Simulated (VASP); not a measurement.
# K2TiF6 (P-3m1) in VASP: notebook

Runs on K2TiF6. Level: r2SCAN. Tasks: single point.

All numbers are computed with VASP 6.6.1; they aren't measurements. Logs are shortened: lines on timing, memory, paths and dates and some standing lists are left out, and cuts for length are marked.

## 1. The cell of the first run

Symmetry: P-3m1, No. 164, trigonal system. Conventional cell: a = 5.648 Å, b = 5.648 Å, c = 4.549 Å, α = 90.00°, β = 90.00°, γ = 120.00°. Within 3.6 Å of K (site symmetry 3m) lie 12 F at 2.75 to 2.94 Å and 3 Ti at 3.53 Å. Within 2.5 Å of Ti (site symmetry -3m) lie 6 F at 1.87 Å. Within 3.0 Å of F (site symmetry m) lie 1 Ti at 1.87 Å and 8 F at 2.60 to 2.95 Å and 4 K at 2.75 to 2.94 Å.

## 2. Single point, r2SCAN (13.96 Å³/atom)

The input, POSCAR:

```
K2TiF6
1.0
    5.6481136769      0.0000000000      0.0000000000
   -2.8240568385      4.8914099277      0.0000000000
    0.0000000000      0.0000000000      4.5487838419
K Ti F
2 1 6
Direct
    0.3333333333      0.6666666667      0.7024346609
    0.6666666667      0.3333333333      0.2975653391
    0.0000000000      0.0000000000      0.0000000000
    0.1589474115      0.8410525885      0.2284649005
    0.1589474115      0.3178948231      0.2284649005
    0.6821051769      0.8410525885      0.2284649005
    0.8410525885      0.1589474115      0.7715350995
    0.3178948231      0.1589474115      0.7715350995
    0.8410525885      0.6821051769      0.7715350995
```

The input, INCAR.step1:

```
ALGO = Normal ; EDIFF = 1E-4
ENCUT = 520 ; GGA = PE
ISMEAR = 0 ; LASPH = T
LCHARG = F ; LREAL = F
LWAVE = T ; NBANDS = 46
NELM = 60 ; PREC = Accurate
SIGMA = 0.02
```

The input, INCAR.step2:

```
ALGO = Normal ; EDIFF = 1E-6
ENCUT = 520 ; ISIF = 2
ISMEAR = 0 ; ISTART = 1
LASPH = T ; LCHARG = T
LELF = T ; LMIXTAU = T
LREAL = F ; LVHAR = T
LWAVE = F ; METAGGA = R2SCAN
NBANDS = 46 ; NELM = 60
PREC = Accurate ; SIGMA = 0.02
```

The input, KPOINTS:

```
k-points
0
Gamma
  6 6 6
```

Potentials or basis: VASP PAW PBE potentials, release 64 (K_sv, Ti_sv, F).

The run is started by

```console
cat potpaw_PBE.64/K_sv/POTCAR potpaw_PBE.64/Ti_sv/POTCAR potpaw_PBE.64/F/POTCAR > POTCAR
cp INCAR.step1 INCAR
mpirun -np 1 vasp_std > vasp.out
cp INCAR.step2 INCAR
mpirun -np 1 vasp_std > vasp.out
```

OUTCAR:

```text
EDIFF = 1E-6
   ENCUT = 520
   ISIF = 2
   ISMEAR = 0
   ISTART = 1
   LASPH = T
   LREAL = F
   METAGGA = R2SCAN
   NELM = 60
   PREC = Accurate

 ion  position               nearest neighbor table
   1  0.333  0.667  0.702-   6 2.75   4 2.75   5 2.75   9 2.84   8 2.84   7 2.84   7 2.84   9 2.84
                             8 2.84   2 3.75   2 3.75   2 3.75
   2  0.667  0.333  0.298-   8 2.75   7 2.75   9 2.75   5 2.84   6 2.84   4 2.84   4 2.84   5 2.84
                             6 2.84   1 3.75   1 3.75   1 3.75
   3  0.000  0.000  0.000-   4 1.87   7 1.87   6 1.87   8 1.87   5 1.87   9 1.87
   4  0.159  0.841  0.228-   3 1.87   1 2.75   2 2.84   2 2.84
   5  0.159  0.318  0.228-   3 1.87   1 2.75   2 2.84   2 2.84
   6  0.682  0.841  0.228-   3 1.87   1 2.75   2 2.84   2 2.84
   7  0.841  0.159  0.772-   3 1.87   2 2.75   1 2.84   1 2.84
   8  0.318  0.159  0.772-   3 1.87   2 2.75   1 2.84   1 2.84
   9  0.841  0.682  0.772-   3 1.87   2 2.75   1 2.84   1 2.84

  LATTYP: Found a hexagonal cell.
 ALAT       =     5.6481136769
 C/A-ratio  =     0.8053633659

  Lattice vectors:

 A1 = (   5.6481136769,   0.0000000000,   0.0000000000)
 A2 = (  -2.8240568385,   4.8914099277,   0.0000000000)
 A3 = (   0.0000000000,   0.0000000000,   4.5487838419)

Analysis of symmetry for initial positions (statically):
=====================================================================
 Subroutine PRICEL returns:
 Original cell was already a primitive cell.

 Routine SETGRP: Setting up the symmetry group for a
 hexagonal supercell.

 Subroutine GETGRP returns: Found 12 space group operations
 (whereof 12 operations were pure point group operations)
 out of a pool of 24 trial point group operations.

The static configuration has the point symmetry D_3d.

Analysis of symmetry for dynamics (positions and initial velocities):
=====================================================================
 Subroutine PRICEL returns:
 Original cell was already a primitive cell.

 Routine SETGRP: Setting up the symmetry group for a
 hexagonal supercell.

 Subroutine GETGRP returns: Found 12 space group operations
 (whereof 12 operations were pure point group operations)
 out of a pool of 24 trial point group operations.

The dynamic configuration has the point symmetry D_3d.

 Subroutine INISYM returns: Found 12 space group operations
 (whereof 12 operations are pure point group operations),
 and found     1 'primitive' translations

[... 108 lines left out ...]
   EDIFF  = 0.1E-05   stopping-criterion for ELM
   LREAL  =      F    real-space projection
[... 7 lines left out ...]
   TEBEG  =    0.0;   TEEND  =   0.0 temperature during run
   PSTRESS=    0.0 pullay stress
   NELECT =      72.0000    total number of electrons
   NUPDOWN=      -1.0000    fix difference up-down
   EMIN   =  10.00;   EMAX   =-10.00  energy-range for DOS
   EFERMI =   0.00;   METHOD = LEGACY
   ISMEAR =     0;   SIGMA  =   0.02  broadening in eV -4-tet -1-fermi 0-gaus
   EFERMI_NEDOS =   21; number of points for ismear=-14 and -15
   IALGO  =     38    algorithm
   IMIX   =      4    mixing-type and parameters
     AMIX     =   0.40;   BMIX     =  1.00
     AMIX_MAG =   1.60;   BMIX_MAG =  1.00
  volume/ion in A,a.u.               =      13.96        94.23
  Fermi-wavevector in a.u.,A,eV,Ry     =   1.359695  2.569450 25.154038  1.848770
  Thomas-Fermi vector in A             =   2.486421
   LORBIT       =      0    0 simple, 1 ext, 2 COOP (PROOUT), +10 PAW based schemes
   METAGGA = R2SCAN    functional components
   LHFCALC =     F    Hartree Fock is set to
   AEXX    =    0.0000 exact exchange contribution
   IVDW    =     0    specifies the selected vdW correction
   LEPSILON=     F    determine dielectric tensor
   LRPA    =     F    only Hartree local field effects (RPA)
 non-spin polarized calculation
 Gauss-broadening in eV      SIGMA  =   0.02
  energy-cutoff  :      520.00
  volume of cell :      125.67
 maximum number of plane-waves:      3415
 NGX is ok and might be reduce to    42
   NGX = 21   NGY = 21   NGZ = 17

 number of electron      71.9999934 magnetization

 Free energy of the ion-electron system (eV)
  ---------------------------------------------------
  ext. energy  EPLUGINS =         0.00000000
  ---------------------------------------------------
  free energy    TOTEN  =       -75.25573951 eV

  energy without entropy =      -75.25573951  energy(sigma->0) =      -75.25573951

 E-fermi :  -2.5063     XC(G=0): -10.0115

 val. band max:       -2.6161923882   @ k =   0.3333   0.0000   0.3333
 cond. band min:       2.8821764679   @ k =   0.0000   0.0000   0.0000
 fundamental gap:      5.4983688561
 Fermi energy:        -2.5063459483

 k-point     1 :       0.0000    0.0000    0.0000
  band No.  band energies     occupation
      1     -59.9084      2.00000
      2     -35.2303      2.00000
      3     -35.2303      2.00000
      4     -35.1871      2.00000
      5     -28.9037      2.00000
      6     -28.8376      2.00000
[... 1165 lines left out ...]
     45       9.9811      0.00000
     46      10.1123      0.00000

 [... further k-points ...]

------------------------ aborting loop because EDIFF is reached ----------------------------------------

  FORCE on cell =-STRESS in cart. coord.  units (eV):
  Direction    XX          YY          ZZ          XY          YZ          ZX
  --------------------------------------------------------------------------------------
  -------------------------------------------------------------------------------------
  Total        1.2858143      1.2858143      1.1352829     -0.0000000      0.0000000      0.0000000
  in kB       16.3929098     16.3929098     14.4737780     -0.0000000      0.0000000      0.0000000
  external PRESSURE =      15.7531992 kB  Pullay stress =       0.0000000 kB

 VOLUME and BASIS-vectors are now :
 -----------------------------------------------------------------------------
  energy-cutoff  :      520.00
  volume of cell :      125.67
      direct lattice vectors                 reciprocal lattice vectors
     5.648113677  0.000000000  0.000000000     0.177050261  0.102220016  0.000000000
    -2.824056839  4.891409928  0.000000000     0.000000000  0.204440032  0.000000000
     0.000000000  0.000000000  4.548783842     0.000000000  0.000000000  0.219838980

 POSITION                                       TOTAL-FORCE (eV/Angst)
 -----------------------------------------------------------------------------------
     -0.00000      3.26094      3.19522         0.000000      0.000000     -0.006252
      2.82406      1.63047      1.35356         0.000000      0.000000      0.006252
      0.00000      0.00000      0.00000         0.000000      0.000000      0.000000
     -1.47743      4.11393      1.03924         0.107693     -0.062176      0.088784
     -0.00000      1.55495      1.03924        -0.000000      0.124353      0.088784
      1.47743      4.11393      1.03924        -0.107693     -0.062176      0.088784
      4.30148      0.77748      3.50955        -0.107693      0.062176     -0.088784
      1.34663      0.77748      3.50955         0.107693      0.062176     -0.088784
      2.82406      3.33646      3.50955         0.000000     -0.124353     -0.088784
 -----------------------------------------------------------------------------------
    total drift:                                0.000000     -0.000000      0.000000

  FREE ENERGIE OF THE ION-ELECTRON SYSTEM (eV)
  ---------------------------------------------------
  free  energy   TOTEN  =       -75.2557395140 eV

  energy  without entropy=      -75.2557395140  energy(sigma->0) =      -75.25573951
```

OSZICAR.step1:

```text
N       E                     dE             d eps       ncg     rms          rms(c)
DAV:   1     0.805649204354E+03    0.80565E+03   -0.38647E+04  3128   0.162E+03
DAV:   2     0.202590984665E+02   -0.78539E+03   -0.76035E+03  3722   0.470E+02
DAV:   3    -0.556013738197E+02   -0.75860E+02   -0.75511E+02  3744   0.152E+02
DAV:   4    -0.595281195917E+02   -0.39267E+01   -0.39173E+01  4920   0.299E+01
DAV:   5    -0.596754474879E+02   -0.14733E+00   -0.14727E+00  4446   0.491E+00    0.243E+01
DAV:   6    -0.496400105567E+02    0.10035E+02   -0.32345E+01  4260   0.594E+01    0.752E+00
DAV:   7    -0.499545862278E+02   -0.31458E+00   -0.53065E+00  3910   0.132E+01    0.693E+00
DAV:   8    -0.499405515293E+02    0.14035E-01   -0.44274E-01  4488   0.567E+00    0.200E+00
DAV:   9    -0.499484478672E+02   -0.78963E-02   -0.12449E-01  3838   0.257E+00    0.104E+00
DAV:  10    -0.499405848978E+02    0.78630E-02   -0.49836E-02  3786   0.117E+00    0.532E-01
DAV:  11    -0.499391904056E+02    0.13945E-02   -0.65521E-03  4166   0.104E+00    0.142E-01
DAV:  12    -0.499388068802E+02    0.38353E-03   -0.15788E-03  3750   0.477E-01    0.730E-02
DAV:  13    -0.499388628232E+02   -0.55943E-04   -0.15264E-04  2932   0.789E-02
   1 F= -.49938863E+02 E0= -.49938863E+02  d E =-.133611E-53
```

Run time: 6.4 min. Hardware: 1 thread of Intel Xeon 6975P-C (Granite Rapids), shared host; peak memory 0.36 GiB.

What came out:

```
Free energy            : -75.2557 eV
Pressure               : 1.6 GPa
Largest force          : 0.153 eV/Å
Band gap on the k mesh : 5.50 eV (least direct gap 5.50 eV)
```

Forces on the atoms (eV/Å):
```
K    0.000  0.000 -0.006
K    0.000  0.000  0.006
Ti   0.000  0.000  0.000
F    0.108 -0.062  0.089
F    0.000  0.124  0.089
F   -0.108 -0.062  0.089
F   -0.108  0.062 -0.089
F    0.108  0.062 -0.089
F    0.000 -0.124 -0.089
```

Stress tensor (GPa, compression positive):
```
1.64 0.00 0.00
0.00 1.64 0.00
0.00 0.00 1.45
```

Caveat: the PAW data sets were made with another functional, which shifts forces and pressure a little.

## 3. Single point, r2SCAN

This run uses another cell than the first one, of 14.40 Å³/atom.

The input, POSCAR:

```
K2TiF6
1.0
    5.7010732976      0.0000000000      0.0000000000
   -2.8505366488      4.9372743046      0.0000000000
    0.0000000000      0.0000000000      4.6027477457
K Ti F
2 1 6
Direct
    0.3333333333      0.6666666667      0.7003301276
    0.6666666667      0.3333333333      0.2996698724
    0.0000000000      0.0000000000      0.0000000000
    0.1575882617      0.8424117383      0.2265492222
    0.1575882617      0.3151765233      0.2265492222
    0.6848234767      0.8424117383      0.2265492222
    0.8424117383      0.1575882617      0.7734507778
    0.3151765233      0.1575882617      0.7734507778
    0.8424117383      0.6848234767      0.7734507778
```

The input, INCAR.step1:

```
SYSTEM = K2TiF6
PREC = Accurate ; ENCUT = 520
ISMEAR = 0 ; SIGMA = 0.02
LREAL = .FALSE. ; LASPH = .TRUE.
NELM = 60 ; NBANDS = 46
GGA = PE ; ALGO = Normal
EDIFF = 1E-4 ; LWAVE = .TRUE.
LCHARG = .FALSE.
```

The input, INCAR.step2:

```
SYSTEM = K2TiF6
PREC = Accurate ; ENCUT = 520
EDIFF = 1E-6 ; ISMEAR = 0
SIGMA = 0.02 ; LREAL = .FALSE.
LASPH = .TRUE. ; NELM = 60
ALGO = Normal ; ISIF = 2
LWAVE = .FALSE. ; LCHARG = .TRUE.
METAGGA = R2SCAN ; LMIXTAU = .TRUE.
LELF = .TRUE. ; LVHAR = .TRUE.
NBANDS = 46 ; ISTART = 1
```

The input, KPOINTS:

```
Automatic mesh
0
G
  6 6 6
  0 0 0
```

Potentials or basis: VASP PAW PBE potentials, release 64 (K_sv, Ti_sv, F).

The run is started by

```console
cat potpaw_PBE.64/K_sv/POTCAR potpaw_PBE.64/Ti_sv/POTCAR potpaw_PBE.64/F/POTCAR > POTCAR
cp INCAR.step1 INCAR
mpirun -np 1 vasp_std > vasp.out
cp INCAR.step2 INCAR
mpirun -np 1 vasp_std > vasp.out
```

Wall time 6.9 min (1 thread of Intel Xeon 6975P-C (Granite Rapids), shared host); peak memory 0.35 GiB.

It converged, with:

- Free energy: -75.2745 eV
- Pressure: 0.4 GPa
- Largest force: 0.148 eV/Å
- Band gap on the k mesh: 5.49 eV (least direct gap 5.50 eV)

Forces on the atoms (eV/Å):
```
K    0.000  0.000 -0.009
K    0.000  0.000  0.009
Ti   0.000  0.000  0.000
F    0.106 -0.061  0.083
F    0.000  0.122  0.083
F   -0.106 -0.061  0.083
F   -0.106  0.061 -0.083
F    0.106  0.061 -0.083
F    0.000 -0.122 -0.083
```

Stress tensor (GPa, compression positive):
```
0.46 0.00 0.00
0.00 0.46 0.00
0.00 0.00 0.33
```

Levels at points of the mesh, in eV from the valence-band top:
```csv
k point,band 33,band 34,band 35,band 36,band 37,band 38,band 39,band 40
"(0.00, 0.00, 0.00)",-0.18,-0.08,-0.08,-0.01,5.49,5.55,5.55,8.31
"(0.50, 0.00, 0.00)",-0.31,-0.25,-0.17,-0.07,5.53,5.60,5.66,8.04
"(0.00, 0.00, 0.50)",-0.37,-0.18,-0.04,-0.04,5.54,5.54,5.56,8.26
"(0.50, 0.00, 0.50)",-0.42,-0.26,-0.26,-0.04,5.52,5.61,5.65,8.00
```

Caveat: the PAW data sets were made with another functional, which shifts forces and pressure a little.

## 4. Single point, r2SCAN

This run uses another cell than the first one, of 14.40 Å³/atom.

POSCAR is that of step 3.

The input, INCAR.step1:

```
PREC = Accurate ; ENCUT = 520
ISMEAR = 0 ; SIGMA = 0.02
LREAL = False ; LASPH = True
NELM = 100 ; NBANDS = 46
GGA = PE ; ALGO = Normal
EDIFF = 1E-4 ; LWAVE = True
LCHARG = False
```

The input, INCAR.step2:

```
PREC = Accurate ; ENCUT = 520
EDIFF = 1E-7 ; ISMEAR = 0
SIGMA = 0.02 ; LREAL = False
LASPH = True ; NELM = 100
ALGO = Normal ; ISIF = 2
LWAVE = False ; LCHARG = False
METAGGA = R2SCAN ; LMIXTAU = True
NBANDS = 46 ; ISTART = 1
```

The input, KPOINTS:

```
Automatic mesh
0
Gamma
  6 6 6
```

The run is started by

```console
cat potpaw_PBE.64/K_sv/POTCAR potpaw_PBE.64/Ti_sv/POTCAR potpaw_PBE.64/F/POTCAR > POTCAR
cp INCAR.step1 INCAR
mpirun -np 1 vasp_std > vasp.out
cp INCAR.step2 INCAR
mpirun -np 1 vasp_std > vasp.out
```

It took 7.9 min on 1 thread of AMD EPYC 9R45 (Zen 5), shared host; peak memory 0.32 GiB.

It converged, with:

| Property | Result |
| --- | --- |
| Free energy | -75.2745 eV |
| Pressure | 0.4 GPa |
| Largest force | 0.148 eV/Å |
| Band gap on the k mesh | 5.49 eV (least direct gap 5.50 eV) |

Forces on the atoms (eV/Å):
```
K    0.000  0.000 -0.009
K    0.000  0.000  0.009
Ti   0.000  0.000  0.000
F    0.106 -0.061  0.083
F    0.000  0.123  0.083
F   -0.106 -0.061  0.083
F   -0.106  0.061 -0.083
F    0.106  0.061 -0.083
F    0.000 -0.123 -0.083
```

Stress tensor (GPa, compression positive):
```
0.49 0.00 0.00
0.00 0.49 0.00
0.00 0.00 0.36
```

Levels at points of the mesh, in eV from the valence-band top:
| k point | band 33 | band 34 | band 35 | band 36 | band 37 | band 38 | band 39 | band 40 |
| --- | --- | --- | --- | --- | --- | --- | --- | --- |
| (0.00, 0.00, 0.00) | -0.18 | -0.08 | -0.08 | -0.01 | 5.49 | 5.55 | 5.55 | 8.31 |
| (0.50, 0.00, 0.00) | -0.31 | -0.25 | -0.17 | -0.07 | 5.53 | 5.60 | 5.66 | 8.04 |
| (0.00, 0.00, 0.50) | -0.37 | -0.18 | -0.04 | -0.04 | 5.54 | 5.54 | 5.56 | 8.26 |
| (0.50, 0.00, 0.50) | -0.42 | -0.26 | -0.26 | -0.04 | 5.52 | 5.61 | 5.65 | 8.00 |

Caveat: the PAW data sets were made with another functional, which shifts forces and pressure a little. r2SCAN opens gaps a little over a GGA but as a rule still falls short of measured ones.

## 5. Single point, r2SCAN (14.83 Å³/atom)

This run uses another cell than the first one, of 14.83 Å³/atom.

The input, POSCAR:

```
K2TiF6
1.0
    5.7522702555      0.0000000000      0.0000000000
   -2.8761351277      4.9816121707      0.0000000000
    0.0000000000      0.0000000000      4.6568160588
K Ti F
2 1 6
Direct
    0.3333333333      0.6666666667      0.6985183324
    0.6666666667      0.3333333333      0.3014816676
    0.0000000000      0.0000000000      0.0000000000
    0.1561899772      0.8438100228      0.2247061395
    0.1561899772      0.3123799545      0.2247061395
    0.6876200455      0.8438100228      0.2247061395
    0.8438100228      0.1561899772      0.7752938605
    0.3123799545      0.1561899772      0.7752938605
    0.8438100228      0.6876200455      0.7752938605
```

The input, INCAR.step1:

```
SYSTEM = K2TiF6
PREC = Accurate
ENCUT = 520
ISMEAR = 0
SIGMA = 0.02
LREAL = .False.
LASPH = .True.
NELM = 60
NBANDS = 46
GGA = PE
ALGO = Normal
EDIFF = 1E-4
LWAVE = .True.
LCHARG = .False.
```

The input, INCAR.step2:

```
SYSTEM = K2TiF6
PREC = Accurate
ENCUT = 520
EDIFF = 1E-6
ISMEAR = 0
SIGMA = 0.02
LREAL = .False.
LASPH = .True.
NELM = 60
ALGO = Normal
ISIF = 2
LWAVE = .False.
LCHARG = .False.
METAGGA = R2SCAN
LMIXTAU = .True.
NBANDS = 46
ISTART = 1
```

The input, KPOINTS:

```
Automatic mesh
0
Gamma
  6 6 6
  0 0 0
```

The run is started by

```console
cat potpaw_PBE.64/K_sv/POTCAR potpaw_PBE.64/Ti_sv/POTCAR potpaw_PBE.64/F/POTCAR > POTCAR
cp INCAR.step1 INCAR
mpirun -np 1 vasp_std > vasp.out
cp INCAR.step2 INCAR
mpirun -np 1 vasp_std > vasp.out
```

It took 11 min on 1 thread of AMD EPYC 9R45 (Zen 5), shared host; peak memory 0.38 GiB.

The run converged. Its results:

```yaml
Free_energy: -75.2673 eV
Pressure: -0.5 GPa
Largest_force: 0.156 eV/Å
Band_gap_on_the_k_mesh: 5.49 eV (least direct gap 5.50 eV)
```

Forces on the atoms (eV/Å):
```
K    0.000  0.000 -0.011
K    0.000  0.000  0.011
Ti   0.000  0.000  0.000
F    0.115 -0.066  0.083
F    0.000  0.133  0.083
F   -0.115 -0.066  0.083
F   -0.115  0.066 -0.083
F    0.115  0.066 -0.083
F    0.000 -0.133 -0.083
```

Stress tensor (GPa, compression positive):
```
-0.43  0.00  0.00
 0.00 -0.43  0.00
 0.00  0.00 -0.54
```

Levels at points of the mesh, in eV from the valence-band top:
```csv
k point,band 34,band 35,band 36,band 37,band 38,band 39
"(0.00, 0.00, 0.00)",-0.07,-0.07,-0.01,5.49,5.54,5.54
"(0.50, 0.00, 0.00)",-0.23,-0.18,-0.06,5.52,5.59,5.65
"(0.00, 0.00, 0.50)",-0.17,-0.03,-0.03,5.53,5.53,5.55
"(0.50, 0.00, 0.50)",-0.27,-0.24,-0.04,5.51,5.60,5.64
```

Caveat: the PAW data sets were made with another functional, which shifts forces and pressure a little. A k mesh can miss the band edges.

(Continued in part 2 of 2.)
